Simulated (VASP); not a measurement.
## NbSi2: a set of VASP runs

Aim: see what NbSi2 gives as the level of theory, the job and the settings change. The steps: reference run, relaxing cell and atoms (LDA + U, through ASE), volume scan with r2SCAN, fit for r2SCAN and self-consistent run (TPSS + D4, cell strained), changed input. The start is a cell from a database of measured crystal structures.

Method: PBE; plane waves and PAW (Nb_sv, Si), in the first sound run; inputs show where later runs differ, in VASP 6.6.1.

**1. The structure**

It takes space group P6_222 (No. 180, hexagonal). Conventional cell: a = 4.819 Å, b = 4.819 Å, c = 6.592 Å, α = 90.00°, β = 90.00°, γ = 120.00°. Nearest to Nb lie 10 Si at 2.62 to 2.84 Å. Si has 5 Si at 2.57 to 2.84 Å and 5 Nb at 2.62 to 2.84 Å nearest. Farther neighbours are not listed.

Structure file:

```
Nb Si
1.0
     4.81900    0.00000    0.00000
    -2.40950    4.17338    0.00000
     0.00000    0.00000    6.59200
Nb Si
3 6
Cartesian
  -1.2047 2.0867 1.0987
  1.2047 2.0867 5.4933
  2.4095 0.0000 3.2960
  1.1558 0.6673 1.0987
  -1.2537 3.5061 5.4933
  2.4095 2.8387 3.2960
  1.2537 3.5061 1.0987
  3.6632 0.6673 5.4933
  0.0000 1.3346 3.2960
```

**2. Reference run**

A single point gives energy, forces and stress at these settings. PBE, the usual starting point, adds the gradient of the density.

Input file INCAR:

```
SYSTEM = NbSi2
PREC = Accurate
ENCUT = 400
EDIFF = 1E-06
NELM = 100
ISMEAR = -1
SIGMA = 0.05
LREAL = .FALSE.
ALGO = Normal
GGA = PE
NBANDS = 40
LORBIT = 11
LWAVE = .FALSE.
LCHARG = .FALSE.
KPAR = 4
ISIF = 2
```

Input file POSCAR:

```
NbSi2
1.0
    4.8190000000      0.0000000000      0.0000000000
   -2.4095000000      4.1733764208      0.0000000000
    0.0000000000      0.0000000000      6.5920000000
Nb Si
3 6
Direct
    0.0000000000      0.5000000000      0.1666666667
    0.5000000000      0.5000000000      0.8333333333
    0.5000000000      0.0000000000      0.5000000000
    0.3198000000      0.1599000000      0.1666666667
    0.1599000000      0.8401000000      0.8333333333
    0.8401000000      0.6802000000      0.5000000000
    0.6802000000      0.8401000000      0.1666666667
    0.8401000000      0.1599000000      0.8333333333
    0.1599000000      0.3198000000      0.5000000000
```

Input file KPOINTS:

```
Automatic mesh
0
Gamma
7 7 4
0 0 0
```

PAW data sets: Nb_sv and Si (PBE family, release 64).

Run with:

```
$ mpirun -np 4 vasp_std
```

Log:

```text
[banner, memory and clock lines left out]
running    4 mpi-ranks, on    1 nodes
 distrk:  each k-point on    1 cores,    4 groups
 distr:  one band on    1 cores,    1 groups

 POSCAR found type information on POSCAR NbSi
 POSCAR found :  2 types and       9 ions
 LDA part: xc-table for (Slater+PW92), standard interpolation
 POSCAR, INCAR and KPOINTS ok, starting setup
 FFT: planning ... GRIDC
 FFT: planning ... GRID_SOFT
 FFT: planning ... GRID
 WAVECAR not read
 entering main loop
       N       E                     dE             d eps       ncg     rms          rms(c)
DAV:   1     0.446237709557E+03    0.44624E+03   -0.27365E+04  1928   0.124E+03
DAV:   2    -0.296753397374E+02   -0.47591E+03   -0.45914E+03  2416   0.440E+02
DAV:   3    -0.678364543248E+02   -0.38161E+02   -0.37344E+02  3368   0.909E+01
DAV:   4    -0.706735051317E+02   -0.28371E+01   -0.28201E+01  3008   0.221E+01
DAV:   5    -0.707936623485E+02   -0.12016E+00   -0.11998E+00  3104   0.526E+00    0.169E+01
DAV:   6    -0.683685578164E+02    0.24251E+01   -0.14007E+01  2848   0.185E+01    0.604E+00
DAV:   7    -0.682629876258E+02    0.10557E+00   -0.14078E+00  2872   0.477E+00    0.370E+00
DAV:   8    -0.682322989664E+02    0.30689E-01   -0.16120E-01  2904   0.224E+00    0.723E-01
DAV:   9    -0.682324387900E+02   -0.13982E-03   -0.28595E-02  3184   0.772E-01    0.488E-01
DAV:  10    -0.682324564420E+02   -0.17652E-04   -0.43307E-03  2576   0.462E-01    0.692E-02
DAV:  11    -0.682323984659E+02    0.57976E-04   -0.45974E-04  3072   0.110E-01    0.258E-02
DAV:  12    -0.682323957433E+02    0.27226E-05   -0.46857E-05  2912   0.493E-02    0.845E-03
DAV:  13    -0.682323940965E+02    0.16468E-05   -0.58874E-06  2256   0.122E-02    0.314E-03
DAV:  14    -0.682323935937E+02    0.50287E-06   -0.52710E-07  1520   0.568E-03
   1 F= -.68232394E+02 E0= -.68218806E+02  d E =-.271742E-01
```

Elapsed: 50 s, on 4 MPI ranks of AMD EPYC 7R43, shared host; peak memory 0.8 GiB; 3.1 min of CPU time.

Lines that name or quote the potential files are left out of all logs, and their timing lines are given in words.

From OUTCAR (step 2):

```text
ion  position               nearest neighbor table
   1  0.000  0.500  0.167-   6 2.62   9 2.62   8 2.62   5 2.62   4 2.75   7 2.75   7 2.75   4 2.75
                             7 2.84   4 2.84
   2  0.500  0.500  0.833-   6 2.62   9 2.62   7 2.62   4 2.62   8 2.75   5 2.75   5 2.75   8 2.75
                             8 2.84   5 2.84
   3  0.500  0.000  0.500-   4 2.62   5 2.62   7 2.62   8 2.62   9 2.75   6 2.75   9 2.75   6 2.75
                             9 2.84   6 2.84
   4  0.320  0.160  0.167-   9 2.57   5 2.57   3 2.62   2 2.62   7 2.67   1 2.75   1 2.75   1 2.84
                             7 2.84   7 2.84
   5  0.160  0.840  0.833-   6 2.57   4 2.57   3 2.62   1 2.62   8 2.67   2 2.75   2 2.75   2 2.84
                             8 2.84   8 2.84
   6  0.840  0.680  0.500-   5 2.57   7 2.57   2 2.62   1 2.62   9 2.67   3 2.75   3 2.75   3 2.84
                             9 2.84   9 2.84
   7  0.680  0.840  0.167-   6 2.57   8 2.57   3 2.62   2 2.62   4 2.67   1 2.75   1 2.75   1 2.84
                             4 2.84   4 2.84
   8  0.840  0.160  0.833-   9 2.57   7 2.57   3 2.62   1 2.62   5 2.67   2 2.75   2 2.75   2 2.84
                             5 2.84   5 2.84
   9  0.160  0.320  0.500-   4 2.57   8 2.57   2 2.62   1 2.62   6 2.67   3 2.75   3 2.75   3 2.84
                             6 2.84   6 2.84

  LATTYP: Found a hexagonal cell.
 ALAT       =     4.8190000000
 C/A-ratio  =     1.3679186553

 Subroutine GETGRP returns: Found 12 space group operations
 (whereof  4 operations were pure point group operations)

The static configuration has the point symmetry D_2 .
 The point group associated with its full space group is D_6 .

 Found     24 irreducible k-points:

   k-points           NKPTS =     24   k-points in BZ     NKDIM =     24   number of bands    NBANDS=     40

   dimension x,y,z NGX =    32 NGY =   32 NGZ =   48
   dimension x,y,z NGXF=    64 NGYF=   64 NGZF=   96

   ENCUT  =  400.0 eV  29.40 Ry    5.42 a.u.   7.86  7.86 10.75*2*pi/ulx,y,z

   NELECT =      63.0000    total number of electrons

 k-points in reciprocal lattice and weights: Automatic mesh
   0.00000000  0.00000000  0.00000000       0.005
   0.14285714  0.00000000  0.00000000       0.031
   0.28571429 -0.00000000  0.00000000       0.031
   0.42857143  0.00000000  0.00000000       0.031
   0.14285714  0.14285714  0.00000000       0.031
   0.28571429  0.14285714  0.00000000       0.061
   0.42857143  0.14285714  0.00000000       0.031
   0.28571429  0.28571429  0.00000000       0.031
   0.00000000  0.00000000  0.25000000       0.010
[...]
0.42857143  0.14285714  0.50000000       0.031
   0.28571429  0.28571429  0.50000000       0.031

 average (electrostatic) potential at core
       1 -77.1244       2 -77.1244       3 -77.1244       4 -78.1932       5 -78.1932
       6 -78.1932       7 -78.1932       8 -78.1932       9 -78.1932

 E-fermi :  11.2839

 k-point     1 :       0.0000    0.0000    0.0000
  band No.  band energies     occupation
    ...
     28       9.1364      2.00000
     29       9.1593      2.00000
     30       9.3557      2.00000
     31       9.3557      2.00000
     32      10.2259      2.00000
     33      12.0809      0.00000
     34      14.4462      0.00000
     35      14.5187      0.00000
     36      14.5684      0.00000
     37      14.5712      0.00000
    ...

 k-point     2 :       0.1429    0.0000    0.0000
  band No.  band energies     occupation
    ...
     28       9.1592      2.00000
     29       9.4106      2.00000
     30       9.4697      2.00000
     31       9.6727      2.00000
     32      10.0958      2.00000
     33      11.9816      0.00000
     34      13.5819      0.00000
     35      13.8850      0.00000
     36      14.2989      0.00000
     37      14.3435      0.00000
    ...

 k-point     3 :       0.2857   -0.0000    0.0000
  band No.  band energies     occupation
    ...
     28       9.5723      2.00000
     29       9.7711      2.00000
     30       9.8678      2.00000
     31      10.2447      2.00000
     32      10.2528      2.00000
     33      11.5168      0.01878
     34      12.9808      0.00000
     35      13.1620      0.00000
     36      13.5311      0.00000
     37      13.8857      0.00000
    ...

  Total       -0.8587632     -0.8587632      1.0908101      0.0000000     -0.0000000      0.0000000
  in kB      -10.3782066    -10.3782066     13.1825080      0.0000000     -0.0000000      0.0000000
  external PRESSURE =      -2.5246351 kB  Pullay stress =       0.0000000 kB

  energy-cutoff  :      400.00
  volume of cell :      132.58
      direct lattice vectors                 reciprocal lattice vectors
     4.819000000  0.000000000  0.000000000     0.207511932  0.119807070  0.000000000
    -2.409500000  4.173376421  0.000000000     0.000000000  0.239614140  0.000000000
     0.000000000  0.000000000  6.592000000     0.000000000  0.000000000  0.151699029

 POSITION                                       TOTAL-FORCE (eV/Angst)
 -----------------------------------------------------------------------------------
     -1.20475      2.08669      1.09867         0.000000     -0.000000     -0.000000
      1.20475      2.08669      5.49333         0.000000     -0.000000      0.000000
      2.40950      0.00000      3.29600         0.000000     -0.000000     -0.000000
      1.15584      0.66732      1.09867        -0.047367     -0.027347     -0.000000
     -1.25366      3.50605      5.49333        -0.047367      0.027347     -0.000000
      2.40950      2.83873      3.29600         0.000000      0.054695     -0.000000
      1.25366      3.50605      1.09867         0.047367      0.027347     -0.000000
      3.66316      0.66732      5.49333         0.047367     -0.027347     -0.000000
      0.00000      1.33465      3.29600         0.000000     -0.054695     -0.000000
 -----------------------------------------------------------------------------------
    total drift:                               -0.000000      0.000000      0.000001

  FREE ENERGIE OF THE ION-ELECTRON SYSTEM (eV)
  ---------------------------------------------------
  free  energy   TOTEN  =       -68.2323935937 eV

  energy  without entropy=      -68.2052193705  energy(sigma->0) =      -68.21880648

 total charge
# of ion       s       p       d       tot
------------------------------------------
    1        2.152   6.029   2.580  10.761
    2        2.152   6.029   2.580  10.761
    3        2.152   6.029   2.580  10.761
    4        0.758   0.863   0.000   1.621
    5        0.758   0.863   0.000   1.621
    6        0.758   0.863   0.000   1.621
    7        0.758   0.863   0.000   1.621
    8        0.758   0.863   0.000   1.621
    9        0.758   0.863   0.000   1.621
--------------------------------------------------
tot         11.004  23.268   7.739  42.011

[... 3 further parts left out ...]
```

This run has no spin polarisation. Its electron count is odd, so without a moment it is a metal by construction.

Numbers from this step:

```yaml
scf_cycles: 14
electrons: 63
bands: 40
irreducible_k_points: 24
symmetry_operations: 12
free_energy_toten: -68.2324 eV
energy_at_zero_smearing: -68.2188 eV
fermi_energy: 11.28 eV
pressure: -0.2525 GPa
metallic: yes
```

Force by atom:

```csv
atom,x (eV/Å),y (eV/Å),z (eV/Å),size
Nb1,0.0000,0.0000,0.0000,0.0000
Nb2,0.0000,0.0000,0.0000,0.0000
Nb3,0.0000,0.0000,0.0000,0.0000
Si4,-0.0474,-0.0273,0.0000,0.0547
Si5,-0.0474,0.0273,0.0000,0.0547
Si6,0.0000,0.0547,0.0000,0.0547
Si7,0.0474,0.0273,0.0000,0.0547
Si8,0.0474,-0.0273,0.0000,0.0547
Si9,0.0000,-0.0547,0.0000,0.0547
```

The pressure is -0.25 GPa and the largest force 0.055 eV/Å, so the cell is not at a minimum at these settings.

**3. Relaxing cell and atoms (LDA + U, through ASE)**

This step: LDA, DFT+U (Nb d 3 eV), spin-polarised from a ferrimagnetic start; plane waves and PAW (Nb_pv, Si) (VASP 6.6.1).

Properties are meant for the cell that this level of theory prefers, so cell and atoms are relaxed first (ISIF = 3) until forces and stress are small; EDIFFG sets the threshold. LDA, the lowest rung, knows the local density alone. A Hubbard U penalises fractional filling of the localised shell, which semilocal functionals favour.

Input file run.py:

```python
import numpy as np
from ase.calculators.vasp import Vasp
from ase.io import read

atoms = read('structure.vasp')

calc = Vasp(
    pp='PBE',
    prec='Accurate',
    encut=400,
    ediff=1e-06,
    nelm=100,
    ismear=0,
    sigma=0.05,
    lreal=False,
    algo='Normal',
    gga='CA',
    nbands=42,
    ispin=2,
    ldau=True,
    ldautype=2,
    ldaul=[2, -1],
    ldauu=[3.0, 0.0],
    ldauj=[0.0, 0.0],
    ldauprint=1,
    lasph=True,
    lmaxmix=4,
    lorbit=11,
    lwave=False,
    lcharg=False,
    kpar=4,
    ibrion=2,
    nsw=60,
    isif=3,
    ediffg=-0.01,
    pp_version='64',
    setups={'Nb': '_pv', 'Si': ''},
    kpts=(5, 5, 3),
    gamma=True,
    txt='vasp.out',
    magmom=[0.1, 0.47, -0.37, 0.0, 0.0, 0.0, 0.0, 0.0, 0.0],
)
atoms.calc = calc

print("energy (eV):", round(atoms.get_potential_energy(), 6))
print("Fermi level (eV):", round(calc.get_fermi_level(), 4))
print("forces (eV/A):")
print(np.round(atoms.get_forces(), 4))
print("stress (GPa, Voigt, tension positive):", np.round(atoms.get_stress() * 160.21766, 3))
print("magnetic moment (muB):", round(atoms.get_magnetic_moment(), 3))
print("cell (A, degrees):", np.round(atoms.cell.cellpar(), 4))
print("volume (A^3):", round(atoms.get_volume(), 4))
print("positions:")
print(np.round(atoms.get_scaled_positions(), 5))
```

Input file structure.vasp:

```
NbSi2
1.0
    4.8190000000      0.0000000000      0.0000000000
   -2.4095000000      4.1733764208      0.0000000000
    0.0000000000      0.0000000000      6.5920000000
Nb Si
3 6
Direct
    0.0000000000      0.5000000000      0.1666666667
    0.5000000000      0.5000000000      0.8333333333
    0.5000000000      0.0000000000      0.5000000000
    0.3198000000      0.1599000000      0.1666666667
    0.1599000000      0.8401000000      0.8333333333
    0.8401000000      0.6802000000      0.5000000000
    0.6802000000      0.8401000000      0.1666666667
    0.8401000000      0.1599000000      0.8333333333
    0.1599000000      0.3198000000      0.5000000000
```

PAW data sets: Nb_pv and Si (PBE family, release 64).

Run with:

```
$ export ASE_VASP_COMMAND="mpirun -np 4 vasp_std"
$ python run.py
```

Log:

```text
energy (eV): -65.015286
Fermi level (eV): 8.7857
forces (eV/A):
[[ 0.      0.     -0.    ]
 [ 0.      0.      0.    ]
 [ 0.      0.     -0.    ]
 [-0.0021 -0.0011 -0.0002]
 [-0.002   0.0011  0.0001]
 [-0.      0.0023  0.0001]
 [ 0.0021  0.0011 -0.0002]
 [ 0.002  -0.0011  0.0001]
 [ 0.     -0.0023  0.0001]]
stress (GPa, Voigt, tension positive): [ 0.067  0.069 -0.016 -0.    -0.     0.   ]
magnetic moment (muB): 0.0
cell (A, degrees): [  4.8128   4.8128   6.5697  90.      90.     119.9999]
volume (A^3): 131.7866
positions:
[[0.      0.5     0.16667]
 [0.5     0.5     0.83333]
 [0.5     0.      0.5    ]
 [0.31635 0.15817 0.16667]
 [0.15817 0.84183 0.83333]
 [0.84183 0.68365 0.5    ]
 [0.68365 0.84183 0.16667]
 [0.84183 0.15817 0.83333]
 [0.15817 0.31635 0.5    ]]
```

Run time: 5.5 min. Hardware: 4 MPI ranks; peak memory 0.99 GiB; 21 min of CPU time.

The INCAR that ASE wrote:

```
ENCUT = 400.000000
SIGMA = 0.050000
EDIFF = 1.00e-06
EDIFFG = -1.00e-02
ALGO = Normal
GGA = CA
PREC = Accurate
IBRION = 2
ISIF = 3
ISMEAR = 0
ISPIN = 2
KPAR = 4
LDAUPRINT = 1
LDAUTYPE = 2
LMAXMIX = 4
LORBIT = 11
NBANDS = 42
NELM = 100
NSW = 60
LDAUL = 2 -1
MAGMOM = 1*0.1000 1*0.4700 1*-0.3700 6*0.0000
LDAUU = 3.0 0.0
LDAUJ = 0.0 0.0
LASPH = .TRUE.
LCHARG = .FALSE.
LDAU = .TRUE.
LWAVE = .FALSE.
LREAL = .FALSE.
```

The KPOINTS that ASE wrote:

```
KPOINTS created by Atomic Simulation Environment
0
Gamma
5 5 3
0 0 0
```

VASP's own log, vasp.out:

```text
[banner, memory and clock lines left out]
running    4 mpi-ranks, on    1 nodes
 distrk:  each k-point on    1 cores,    4 groups
 distr:  one band on    1 cores,    1 groups

 POSCAR found type information on POSCAR NbSi
 POSCAR found :  2 types and       9 ions
|                                                                             |
|               ----> ADVICE to this user running VASP <----                  |
|                                                                             |
|     You enforced a specific xc type in the INCAR file but a different       |
|     [... a line on the potential file left out ...]
|     I HOPE YOU KNOW WHAT YOU ARE DOING!                                     |
|                                                                             |

 LDA part: xc-table for (Slater(with rela. corr.)+CA(PZ))
 , standard interpolation
 POSCAR, INCAR and KPOINTS ok, starting setup
 FFT: planning ... GRIDC
 FFT: planning ... GRID_SOFT
 FFT: planning ... GRID
 WAVECAR not read
 entering main loop
       N       E                     dE             d eps       ncg     rms          rms(c)
DAV:   1     0.430740897307E+03    0.43074E+03   -0.21852E+04  4392   0.108E+03
DAV:   2    -0.392760304130E+02   -0.47002E+03   -0.44949E+03  5712   0.461E+02
DAV:   3    -0.679674997285E+02   -0.28691E+02   -0.27796E+02  7148   0.112E+02
DAV:   4    -0.687575194899E+02   -0.79002E+00   -0.78298E+00  7256   0.197E+01
DAV:   5    -0.687731585515E+02   -0.15639E-01   -0.15617E-01  7328   0.300E+00    0.249E+01
DAV:   6    -0.653107720684E+02    0.34624E+01   -0.14952E+01  7336   0.273E+01    0.540E+00
DAV:   7    -0.650916571421E+02    0.21911E+00   -0.93787E-01  7064   0.538E+00    0.432E+00
DAV:   8    -0.650065568792E+02    0.85100E-01   -0.19202E-01  6640   0.236E+00    0.716E-01
DAV:   9    -0.650051812640E+02    0.13756E-02   -0.12087E-02  7128   0.649E-01    0.480E-01
DAV:  10    -0.650052084237E+02   -0.27160E-04   -0.15209E-03  6792   0.353E-01    0.367E-01
DAV:  11    -0.650054111058E+02   -0.20268E-03   -0.99913E-04  6312   0.330E-01    0.216E-01
DAV:  12    -0.650054836631E+02   -0.72557E-04   -0.18349E-04  6952   0.126E-01    0.943E-02
DAV:  13    -0.650054482158E+02    0.35447E-04   -0.39463E-05  6488   0.599E-02    0.490E-02
DAV:  14    -0.650054455859E+02    0.26299E-05   -0.84003E-06  6040   0.310E-02    0.138E-02
DAV:  15    -0.650054451695E+02    0.41641E-06   -0.41673E-06  4648   0.272E-02
   1 F= -.65005445E+02 E0= -.65004270E+02  d E =-.650054E+02  mag=     0.0000
 curvature:   0.00 expect dE= 0.000E+00 dE for cont linesearch  0.000E+00
 trial: gam= 0.00000 g(F)=  0.930E-02 g(S)=  0.151E-01 ort = 0.000E+00 (trialstep = 0.100E+01)
 search vector abs. value=  0.244E-01
 bond charge predicted
       N       E                     dE             d eps       ncg     rms          rms(c)
DAV:   1    -0.650664695392E+02   -0.61024E-01   -0.15506E+00  4784   0.825E+00    0.232E+00
DAV:   2    -0.650155892690E+02    0.50880E-01   -0.18451E-01  6190   0.391E+00    0.475E-01
DAV:   3    -0.650104350446E+02    0.51542E-02   -0.13577E-02  6376   0.664E-01    0.269E-01
DAV:   4    -0.650087087286E+02    0.17263E-02   -0.47715E-03  5652   0.326E-01    0.472E-02
DAV:   5    -0.650087217992E+02   -0.13071E-04   -0.36046E-04  7512   0.161E-01    0.585E-02
DAV:   6    -0.650087318161E+02   -0.10017E-04   -0.28723E-05  6888   0.526E-02    0.207E-02
DAV:   7    -0.650087344984E+02   -0.26823E-05   -0.96265E-06  6032   0.316E-02    0.129E-02
DAV:   8    -0.650087343822E+02    0.11618E-06   -0.29887E-06  4504   0.181E-02
   2 F= -.65008734E+02 E0= -.65007548E+02  d E =-.328921E-02  mag=     0.0000
[...]
3 F= -.65012551E+02 E0= -.65011377E+02  d E =-.710564E-02  mag=     0.0000
[...]
4 F= -.65016310E+02 E0= -.65015119E+02  d E =-.375957E-02  mag=     0.0000
[...]
5 F= -.65016448E+02 E0= -.65015251E+02  d E =-.389729E-02  mag=    -0.0000
 curvature:  -0.72 expect dE=-0.123E-03 dE for cont linesearch -0.484E-10
 trial: gam= 0.00977 g(F)=  0.494E-06 g(S)=  0.170E-03 ort = 0.772E-06 (trialstep = 0.958E+00)
 search vector abs. value=  0.171E-03
 bond charge predicted
       N       E                     dE             d eps       ncg     rms          rms(c)
DAV:   1    -0.650167779808E+02   -0.32917E-03   -0.10542E-02  5918   0.554E-01    0.118E-01
DAV:   2    -0.650165638810E+02    0.21410E-03   -0.60775E-04  6608   0.236E-01    0.437E-02
DAV:   3    -0.650165083367E+02    0.55544E-04   -0.62992E-05  6480   0.500E-02    0.213E-02
DAV:   4    -0.650164957404E+02    0.12596E-04   -0.30030E-05  6784   0.327E-02    0.600E-03
DAV:   5    -0.650164959783E+02   -0.23796E-06   -0.21587E-06  3904   0.165E-02
   6 F= -.65016496E+02 E0= -.65015286E+02  d E =-.478719E-04  mag=     0.0000
 trial-energy change:   -0.000048  1 .order   -0.000048   -0.000163    0.000067
 step:   0.6792(harm=  0.6792)  dis= 0.00001  next Energy=   -65.016506 (dE=-0.579E-04)
 reached required accuracy - stopping structural energy minimisation
```

(Part 1 of 4 ends here.)

[Lines on the potential files, build, host, timing and source positions are cut from VASP's logs without a mark.]

[Logs are printed without paths, hosts, clocks, repeated set-up lines and the standing remarks that a program may print on its own settings, such as how far it seeks lower states.]

[Hosts, paths, dates, database ids (printed as entryN), source tags and the programs' standing remarks are cut or masked in the printed files.]

[A measured line is paired with the nearest computed mode of its activity, which favours agreement.]

[In band tables of VASP the shares of atoms and orbitals are scaled to a sum of 1 inside the atoms' spheres.]
